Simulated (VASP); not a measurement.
# ZnCo under changes of volume

One of the cells (12.525 Å³/atom); the others are scaled copies at fixed shape and fractional positions:

```
CELL_PARAMETERS angstrom
2.62449 0.00000 0.00000
-1.31225 2.27288 0.00000
0.00000 0.00000 4.19931
ATOMIC_POSITIONS crystal
Zn 0.66667 0.33333 0.00000
Co 0.00000 0.00000 0.50000
```

The cell comes from a database or a generator and needn't be the stable form of this composition.

```yaml
Program: VASP 6.6.1
Functional: PBE
Potentials_or_basis: VASP PAW PBE potentials, release 64 (Zn, Co)
Cutoff: 520 eV
k_mesh: 12 × 12 × 7
Occupations: fermi-dirac, width 0.05 eV
Spin: collinear spin, ferromagnetic start
Starting_moments: "[0.0, 2.0] μB"
```

```tsv
volume (Å³/atom)	energy over the lowest point (meV/atom)	pressure (GPa)	moment (μB per cell)
11.542	23.79	10.9	1.37
11.788	9.85	7.1	1.39
12.034	?	?	?
12.525	0.00	-2.2	1.43
12.770	5.41	-4.7	1.44
13.016	14.38	-6.9	1.44
```

Problem. What does the run at 12.034 Å³/atom give?

Solution. Energy over the lowest point 1.66 meV/atom; pressure 3.6 GPa; moment 1.41 μB per cell.

Worked out: A Birch-Murnaghan fit of order 3 (a polynomial in V^(-2/3)) to the other rows has its minimum at 12.32 Å³/atom with B0 = V·E''(V) = 144 GPa and B' = 5.0 at fixed shape and positions, which overstates the stiffness. It gives 1.66 meV/atom at 12.034 Å³/atom, against the run's 1.66, and -dE/dV = 3.6 GPa, against 3.6. A parabola through the other rows of the moment, of slope 0.0625 μB per Å³/atom there, gives 1.41 μB, against the run's 1.41.

Energies are extrapolated to zero smearing.

Time and hardware: 6 timed runs behind this (PBE equation of state; inputs of 2 atoms) took 43 to 50 s of wall time each (median 47 s), on one MPI rank of Intel Xeon 6975P-C (Granite Rapids). Launch command: `mpirun -np 1 vasp_std > vasp.out`. The hosts were shared with other jobs, which can slow a run.
